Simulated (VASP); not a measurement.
# CuTe (Pmmn) in VASP: a series of runs

Runs on CuTe. Level: HSE06. Tasks: single point.

All numbers are computed with VASP 6.6.1; they aren't measurements. Logs are shortened: lines on timing, memory, paths and dates and some standing lists are left out, and cuts for length are marked.

## Step 1: Starting point

It takes space group Pmmn (No. 59, orthorhombic). The conventional cell has a = 3.100 Å, b = 4.020 Å, c = 6.860 Å, α = 90.00°, β = 90.00°, γ = 90.00°. Around Cu (site symmetry mm2) lie 4 Te at 2.54 to 2.73 Å and 4 Cu at 2.63 Å. Te (site symmetry mm2) has 4 Cu at 2.54 to 2.73 Å as nearest neighbours.

## Step 2: Single point, HSE06, collinear spin, ferromagnetic start

POSCAR reads:

```
CuTe
1.0
    3.0999997600      0.0000000000      0.0000000000
    0.0000000000      4.0199996900      0.0000000000
    0.0000000000      0.0000000000      6.8599994700
Cu Te
2 2
Direct
    0.0000000000      0.5000000000      0.4490000000
    0.5000000000      0.0000000000      0.5510000000
    0.0000000000      0.0000000000      0.2230000000
    0.5000000000      0.5000000000      0.7770000000
```

INCAR.step1 reads:

```
PREC     = Accurate       # precision mode
ENCUT    = 450            # plane-wave cutoff, eV
EDIFF    = 1E-5           # SCF threshold, eV
ISMEAR   = 0              # smearing method
SIGMA    = 0.05           # smearing width, eV
LREAL    = F              # projectors in reciprocal space
LASPH    = T              # aspherical terms in the spheres
NELM     = 60             # most SCF steps
ALGO     = Normal         # electronic algorithm
ISIF     = 2              # what is computed and relaxed
LWAVE    = T              # write WAVECAR
LCHARG   = F              # write CHGCAR
ISPIN    = 2              # spin polarisation
MAGMOM   = 0.6 0.6 0 0    # initial moments
LORBIT   = 11             # projections on sites
LMAXMIX  = 4              # l up to which the mixer works
NBANDS   = 29             # bands
GGA      = PE             # functional
```

INCAR.step2 reads:

```
PREC     = Accurate       # precision mode
ENCUT    = 450            # plane-wave cutoff, eV
EDIFF    = 1E-6           # SCF threshold, eV
ISMEAR   = 0              # smearing method
SIGMA    = 0.05           # smearing width, eV
LREAL    = F              # projectors in reciprocal space
LASPH    = T              # aspherical terms in the spheres
NELM     = 60             # most SCF steps
ALGO     = Normal         # electronic algorithm
ISIF     = 2              # what is computed and relaxed
LWAVE    = F              # write WAVECAR
LCHARG   = F              # write CHGCAR
ISPIN    = 2              # spin polarisation
MAGMOM   = 0.6 0.6 0 0    # initial moments
LORBIT   = 11             # projections on sites
LMAXMIX  = 4              # l up to which the mixer works
GGA      = PE             # functional
LHFCALC  = T              # exact exchange
HFSCREEN = 0.2            # screening, 1/A
PRECFOCK = Fast         
NBANDS   = 29             # bands
ISTART   = 1
```

KPOINTS reads:

```
Automatic mesh
0
Gamma
  5 4 2
```

Potentials or basis: VASP PAW PBE potentials, release 64 (Cu, Te).

Run with:

```console
> cat potpaw_PBE.64/Cu/POTCAR potpaw_PBE.64/Te/POTCAR > POTCAR
> cp INCAR.step1 INCAR
> mpirun -np 1 vasp_std > vasp.out
> cp INCAR.step2 INCAR
> mpirun -np 1 vasp_std > vasp.out
```

OUTCAR:

```text
PREC = Accurate
   ENCUT = 450
   EDIFF = 1E-6
   ISMEAR = 0
   LREAL = F
   LASPH = T
   NELM = 60
   ISIF = 2
   ISPIN = 2
   LORBIT = 11
   GGA = PE
   LHFCALC = T
   HFSCREEN = 0.2
   PRECFOCK = Fast
   ISTART = 1

 ion  position               nearest neighbor table
   1  0.000  0.500  0.449-   3 2.54   3 2.54   2 2.63   2 2.63   2 2.63   2 2.63   4 2.73   4 2.73

   2  0.500  0.000  0.551-   4 2.54   4 2.54   1 2.63   1 2.63   1 2.63   1 2.63   3 2.73   3 2.73

   3  0.000  0.000  0.223-   1 2.54   1 2.54   2 2.73   2 2.73
   4  0.500  0.500  0.777-   2 2.54   2 2.54   1 2.73   1 2.73

  LATTYP: Found a simple orthorhombic cell.
 ALAT       =     3.0999997600
 B/A-ratio  =     1.2967741939
 C/A-ratio  =     2.2129032262

  Lattice vectors:

 A1 = (   3.0999997600,   0.0000000000,   0.0000000000)
 A2 = (   0.0000000000,   4.0199996900,   0.0000000000)
 A3 = (   0.0000000000,   0.0000000000,   6.8599994700)

Analysis of symmetry for initial positions (statically):
=====================================================================
 Subroutine PRICEL returns:
 Original cell was already a primitive cell.

 Routine SETGRP: Setting up the symmetry group for a
 simple orthorhombic supercell.

 Subroutine GETGRP returns: Found  8 space group operations
 (whereof  4 operations were pure point group operations)
 out of a pool of  8 trial point group operations.

The static configuration has the point symmetry C_2v.
 The point group associated with its full space group is D_2h.

Analysis of symmetry for dynamics (positions and initial velocities):
=====================================================================
 Subroutine PRICEL returns:
 Original cell was already a primitive cell.

 Routine SETGRP: Setting up the symmetry group for a
 simple orthorhombic supercell.

 Subroutine GETGRP returns: Found  8 space group operations
 (whereof  4 operations were pure point group operations)
 out of a pool of  8 trial point group operations.

The dynamic configuration has the point symmetry C_2v.
 The point group associated with its full space group is D_2h.

Analysis of structural, dynamic, and magnetic symmetry:
=====================================================================
 Subroutine PRICEL returns:
 Original cell was already a primitive cell.

 Routine SETGRP: Setting up the symmetry group for a
 simple orthorhombic supercell.
[... 136 lines left out ...]
   HFSCREEN=    0.2000 screening length (either q_TF or 0.3 A-1)
   HFSCREENC=   0.2000 screening length for correlation (either q_TF or 0.3 A-1)
   ENCUTFOCK=  -1.0 apply spherical cutoff to Coloumb kernel
   IVDW    =     0    specifies the selected vdW correction
   LEPSILON=     F    determine dielectric tensor
   LRPA    =     F    only Hartree local field effects (RPA)
 spin polarized calculation
 Gauss-broadening in eV      SIGMA  =   0.05
  energy-cutoff  :      450.00
  volume of cell :       85.49
 maximum number of plane-waves:      1872
 NGX is ok and might be reduce to    24
  NGX = 12; NGY = 16; NGZ = 28

 number of electron      34.0000014 magnetization       0.1474368

 Free energy of the ion-electron system (eV)
  ---------------------------------------------------
  ext. energy  EPLUGINS =         0.00000000
  ---------------------------------------------------
  free energy    TOTEN  =       -15.45298362 eV

  energy without entropy =      -15.45081757  energy(sigma->0) =      -15.45190060

 E-fermi :   6.7595     XC(G=0):  -8.5209

 val. band max:        6.6809844913   @ k =   0.2000   0.5000   0.0000
 cond. band min:       6.7668589885   @ k =   0.2000   0.5000   0.5000
 fundamental gap:      0.0858744972
 Fermi energy:         6.7594975130

 spin component 1

 k-point     1 :       0.0000    0.0000    0.0000
  band No.  band energies     occupation
      1      -8.0320      1.00000
      2      -6.8342      1.00000
      3      -0.8066      1.00000
      4       1.0975      1.00000
      5       1.2922      1.00000
      6       1.9681      1.00000
[... 565 lines left out ...]
     28      21.3178      0.00000
     29      21.8354      0.00000
 Fermi energy:         6.7594975130

 spin component 2

 k-point     1 :       0.0000    0.0000    0.0000
  band No.  band energies     occupation
      1      -7.9669      1.00000
      2      -6.7575      1.00000
      3      -0.7867      1.00000
      4       1.1077      1.00000
      5       1.3096      1.00000
      6       2.0062      1.00000
[... 565 lines left out ...]
     28      21.3448      0.00000
     29      21.8509      0.00000

------------------------ aborting loop because EDIFF is reached ----------------------------------------

  FORCE on cell =-STRESS in cart. coord.  units (eV):
  Direction    XX          YY          ZZ          XY          YZ          ZX
  --------------------------------------------------------------------------------------
  -------------------------------------------------------------------------------------
  Total        3.7213346      1.6639012      1.2500622      0.0000000      0.0000000      0.0000000
  in kB       69.7425053     31.1836069     23.4277429      0.0000000      0.0000000      0.0000000
  external PRESSURE =      41.4512850 kB  Pullay stress =       0.0000000 kB

 VOLUME and BASIS-vectors are now :
 -----------------------------------------------------------------------------
  energy-cutoff  :      450.00
  volume of cell :       85.49
      direct lattice vectors                 reciprocal lattice vectors
     3.099999760  0.000000000  0.000000000     0.322580670  0.000000000  0.000000000
     0.000000000  4.019999690  0.000000000     0.000000000  0.248756238  0.000000000
     0.000000000  0.000000000  6.859999470     0.000000000  0.000000000  0.145772606

 POSITION                                       TOTAL-FORCE (eV/Angst)
 -----------------------------------------------------------------------------------
      0.00000      2.01000      3.08014         0.000000      0.000000      0.242880
      1.55000      0.00000      3.77986         0.000000      0.000000     -0.242880
      0.00000      0.00000      1.52978         0.000000      0.000000     -0.339757
      1.55000      2.01000      5.33022         0.000000      0.000000      0.339757
 -----------------------------------------------------------------------------------
    total drift:                                0.000000     -0.000000      0.001567

  FREE ENERGIE OF THE ION-ELECTRON SYSTEM (eV)
  ---------------------------------------------------
  free  energy   TOTEN  =       -15.4529836191 eV

  energy  without entropy=      -15.4508175718  energy(sigma->0) =      -15.45190060

 total charge

# of ion       s       p       d       tot
------------------------------------------
    1        0.385   0.373   9.311  10.069
    2        0.385   0.373   9.311  10.069
    3        1.358   2.045   0.061   3.463
    4        1.358   2.045   0.061   3.463
--------------------------------------------------
tot          3.485   4.836  18.745  27.066

 magnetization (x)

# of ion       s       p       d       tot
------------------------------------------
    1       -0.001  -0.000   0.010   0.009
    2       -0.001  -0.000   0.010   0.009
    3        0.005   0.038   0.002   0.044
    4        0.005   0.038   0.002   0.044
--------------------------------------------------
tot          0.009   0.075   0.023   0.107
```

OSZICAR.step1:

```text
N       E                     dE             d eps       ncg     rms          rms(c)
DAV:   1     0.233440441758E+03    0.23344E+03   -0.12294E+04  2088   0.119E+03
DAV:   2     0.430903155318E+01   -0.22913E+03   -0.21317E+03  2113   0.272E+02
DAV:   3    -0.146321414120E+02   -0.18941E+02   -0.18084E+02  2663   0.956E+01
DAV:   4    -0.153181324616E+02   -0.68599E+00   -0.68270E+00  2931   0.165E+01
DAV:   5    -0.153414740433E+02   -0.23342E-01   -0.23339E-01  2890   0.287E+00    0.171E+01
DAV:   6    -0.162489724248E+02   -0.90750E+00   -0.22600E+01  2676   0.124E+02    0.118E+01
DAV:   7    -0.136062377941E+02    0.26427E+01   -0.72368E+00  2742   0.713E+01    0.407E+00
DAV:   8    -0.136679796075E+02   -0.61742E-01   -0.67888E-01  3339   0.153E+01    0.259E+00
DAV:   9    -0.136196391059E+02    0.48341E-01   -0.15309E-01  3152   0.852E+00    0.155E+00
DAV:  10    -0.136191955951E+02    0.44351E-03   -0.90918E-03  3224   0.611E-01    0.104E+00
DAV:  11    -0.136215312538E+02   -0.23357E-02   -0.24937E-03  2775   0.980E-01    0.485E-01
DAV:  12    -0.136172857857E+02    0.42455E-02   -0.72580E-03  2740   0.254E+00    0.972E-02
DAV:  13    -0.136173510538E+02   -0.65268E-04   -0.14537E-03  3326   0.448E-01    0.776E-02
DAV:  14    -0.136173456738E+02    0.53801E-05   -0.68909E-05  3086   0.711E-02
   1 F= -.13617346E+02 E0= -.13614775E+02  d E =-.514103E-02  mag=     0.0007
```

Wall time 31 min (1 thread of Intel Xeon 6975P-C (Granite Rapids), shared host); peak memory 0.35 GiB.

What came out:

| Quantity | Value |
| --- | --- |
| Free energy | -15.4530 eV |
| Pressure | 4.1 GPa |
| Largest force | 0.340 eV/Å |
| Band gap on the k mesh | none (metal or under the smearing width) |
| Net moment | 0.15 μB per cell |
| Site moments | Cu +0.01; Te +0.04 μB |
| Valence electrons inside the program's atomic spheres | Cu 10.07; Te 3.46 |

Forces in eV/Å, atoms in the order of the input:
```
Cu   0.000  0.000  0.243
Cu   0.000  0.000 -0.243
Te   0.000  0.000 -0.340
Te   0.000  0.000  0.340
```

Stress tensor (GPa, compression positive):
```
6.97 0.00 0.00
0.00 3.12 0.00
0.00 0.00 2.34
```

Caveat: the k mesh is coarse (spacing up to 0.46 Å⁻¹), so the values aren't converged, least of all with exact exchange; the PAW data sets were made with another functional, which shifts forces and pressure a little; this functional lacks dispersion, which binds the layers, so the pressure and a relaxed spacing across them are unreliable. Spin-orbit coupling is left out, which matters for the levels of Te.

## Step 3: Single point, HSE06, collinear spin, antiferromagnetic start

POSCAR is that of step 2.

INCAR.step1 reads:

```
PREC = Accurate ; ENCUT = 450
EDIFF = 1E-5 ; ISMEAR = 0
SIGMA = 0.05 ; LREAL = F
LASPH = T ; NELM = 60
ALGO = Normal ; ISIF = 2
LWAVE = T ; LCHARG = F
ISPIN = 2 ; MAGMOM = 0.6 -0.6 0 0
LORBIT = 11 ; LMAXMIX = 4
NBANDS = 29 ; GGA = PE
```

INCAR.step2 reads:

```
PREC = Accurate ; ENCUT = 450
EDIFF = 1E-6 ; ISMEAR = 0
SIGMA = 0.05 ; LREAL = F
LASPH = T ; NELM = 60
ALGO = Normal ; ISIF = 2
LWAVE = F ; LCHARG = F
ISPIN = 2 ; MAGMOM = 0.6 -0.6 0 0
LORBIT = 11 ; LMAXMIX = 4
GGA = PE ; LHFCALC = T
HFSCREEN = 0.2 ; PRECFOCK = Fast
NBANDS = 29 ; ISTART = 1
```

KPOINTS is that of step 2.

Potentials or basis: VASP PAW PBE potentials, release 64 (Cu, Te).

Run with:

```console
> cat potpaw_PBE.64/Cu/POTCAR potpaw_PBE.64/Te/POTCAR > POTCAR
> cp INCAR.step1 INCAR
> mpirun -np 1 vasp_std > vasp.out
> cp INCAR.step2 INCAR
> mpirun -np 1 vasp_std > vasp.out
```

OUTCAR:

```text
PREC = Accurate
   ENCUT = 450
   EDIFF = 1E-6
   ISMEAR = 0
   LREAL = F
   LASPH = T
   NELM = 60
   ISIF = 2
   ISPIN = 2
   LORBIT = 11
   GGA = PE
   LHFCALC = T
   HFSCREEN = 0.2
   PRECFOCK = Fast
   ISTART = 1

 ion  position               nearest neighbor table
   1  0.000  0.500  0.449-   3 2.54   3 2.54   2 2.63   2 2.63   2 2.63   2 2.63   4 2.73   4 2.73

   2  0.500  0.000  0.551-   4 2.54   4 2.54   1 2.63   1 2.63   1 2.63   1 2.63   3 2.73   3 2.73

   3  0.000  0.000  0.223-   1 2.54   1 2.54   2 2.73   2 2.73
[... 1387 lines left out ...]
  energy-cutoff  :      450.00
  volume of cell :       85.49
      direct lattice vectors                 reciprocal lattice vectors
     3.099999760  0.000000000  0.000000000     0.322580670  0.000000000  0.000000000
     0.000000000  4.019999690  0.000000000     0.000000000  0.248756238  0.000000000
     0.000000000  0.000000000  6.859999470     0.000000000  0.000000000  0.145772606

 POSITION                                       TOTAL-FORCE (eV/Angst)
 -----------------------------------------------------------------------------------
      0.00000      2.01000      3.08014         0.000000      0.000000      0.236983
      1.55000      0.00000      3.77986         0.000000      0.000000     -0.236983
      0.00000      0.00000      1.52978         0.000000      0.000000     -0.368349
      1.55000      2.01000      5.33022         0.000000      0.000000      0.368349
 -----------------------------------------------------------------------------------
    total drift:                                0.000000      0.000001     -0.000007

  FREE ENERGIE OF THE ION-ELECTRON SYSTEM (eV)
  ---------------------------------------------------
  free  energy   TOTEN  =       -15.4623744119 eV

  energy  without entropy=      -15.4605942847  energy(sigma->0) =      -15.46148435

 total charge

# of ion       s       p       d       tot
------------------------------------------
    1        0.385   0.373   9.312  10.070
    2        0.385   0.373   9.312  10.070
    3        1.358   2.045   0.061   3.464
    4        1.358   2.045   0.061   3.464
--------------------------------------------------
tot          3.485   4.836  18.746  27.067

 magnetization (x)

# of ion       s       p       d       tot
------------------------------------------
    1       -0.001  -0.000  -0.000  -0.002
    2        0.001   0.000   0.000   0.002
    3        0.012   0.093   0.004   0.108
    4       -0.012  -0.093  -0.004  -0.108
--------------------------------------------------
tot          0.000   0.000   0.000   0.000
```

OUTCAR.step1:

```text
PREC = Accurate
   ENCUT = 450
   EDIFF = 1E-5
   ISMEAR = 0
   LREAL = F
   LASPH = T
   NELM = 60
[... 1418 lines left out ...]
    1        0.407   0.386   9.212  10.004
    2        0.407   0.386   9.212  10.004
    3        1.396   1.914   0.065   3.374
    4        1.396   1.914   0.065   3.374
--------------------------------------------------
tot          3.604   4.600  18.553  26.758

 magnetization (x)

# of ion       s       p       d       tot
------------------------------------------
    1       -0.000  -0.000   0.000  -0.000
    2        0.000   0.000  -0.000   0.000
    3        0.000   0.001   0.000   0.002
    4       -0.000  -0.001  -0.000  -0.002
--------------------------------------------------
tot          0.000   0.000   0.000   0.000
```

OSZICAR.step1:

```text
N       E                     dE             d eps       ncg     rms          rms(c)
DAV:   1     0.233379584684E+03    0.23338E+03   -0.12588E+04  2088   0.121E+03
DAV:   2     0.430386255945E+01   -0.22908E+03   -0.21334E+03  2123   0.272E+02
DAV:   3    -0.146363807538E+02   -0.18940E+02   -0.18073E+02  2671   0.957E+01
DAV:   4    -0.153154600730E+02   -0.67908E+00   -0.67644E+00  2928   0.164E+01
DAV:   5    -0.153379071894E+02   -0.22447E-01   -0.22445E-01  2968   0.289E+00    0.170E+01
DAV:   6    -0.162009790206E+02   -0.86307E+00   -0.22719E+01  2660   0.124E+02    0.115E+01
DAV:   7    -0.136152233979E+02    0.25858E+01   -0.71560E+00  2768   0.713E+01    0.400E+00
DAV:   8    -0.136627112500E+02   -0.47488E-01   -0.62555E-01  3342   0.139E+01    0.231E+00
DAV:   9    -0.136180234447E+02    0.44688E-01   -0.21986E-01  2868   0.120E+01    0.107E+00
DAV:  10    -0.136203727626E+02   -0.23493E-02   -0.29424E-02  2726   0.470E+00    0.785E-01
DAV:  11    -0.136179232729E+02    0.24495E-02   -0.40590E-03  3361   0.140E+00    0.254E-01
DAV:  12    -0.136173148126E+02    0.60846E-03   -0.26822E-03  3104   0.129E+00    0.647E-02
DAV:  13    -0.136173540658E+02   -0.39253E-04   -0.60365E-04  2425   0.133E-01    0.832E-02
DAV:  14    -0.136173440827E+02    0.99830E-05   -0.92582E-06  1579   0.628E-02
   1 F= -.13617344E+02 E0= -.13614766E+02  d E =-.515531E-02  mag=    -0.0000
```

Run time: 42 min. Hardware: 1 thread of Intel Xeon Platinum 8488C (Sapphire Rapids), shared host; peak memory 0.35 GiB.

What came out:

* Free energy: -15.4624 eV
* Pressure: 4.2 GPa
* Largest force: 0.368 eV/Å
* Band gap on the k mesh: none (metal or under the smearing width)
* Net moment: 0.00 μB per cell
* Site moments: Cu -0.00, +0.00; Te +0.11, -0.11 μB
* Valence electrons inside the program's atomic spheres: Cu 10.07; Te 3.46

Forces in eV/Å, atoms in the order of the input:
```
Cu   0.000  0.000  0.237
Cu   0.000  0.000 -0.237
Te   0.000  0.000 -0.368
Te   0.000  0.000  0.368
```

Caveat: the k mesh is coarse (spacing up to 0.46 Å⁻¹), so the values aren't converged, least of all with exact exchange; the PAW data sets were made with another functional, which shifts forces and pressure a little; this functional lacks dispersion, which binds the layers, so the pressure and a relaxed spacing across them are unreliable. Spin-orbit coupling is left out, which matters for the levels of Te.
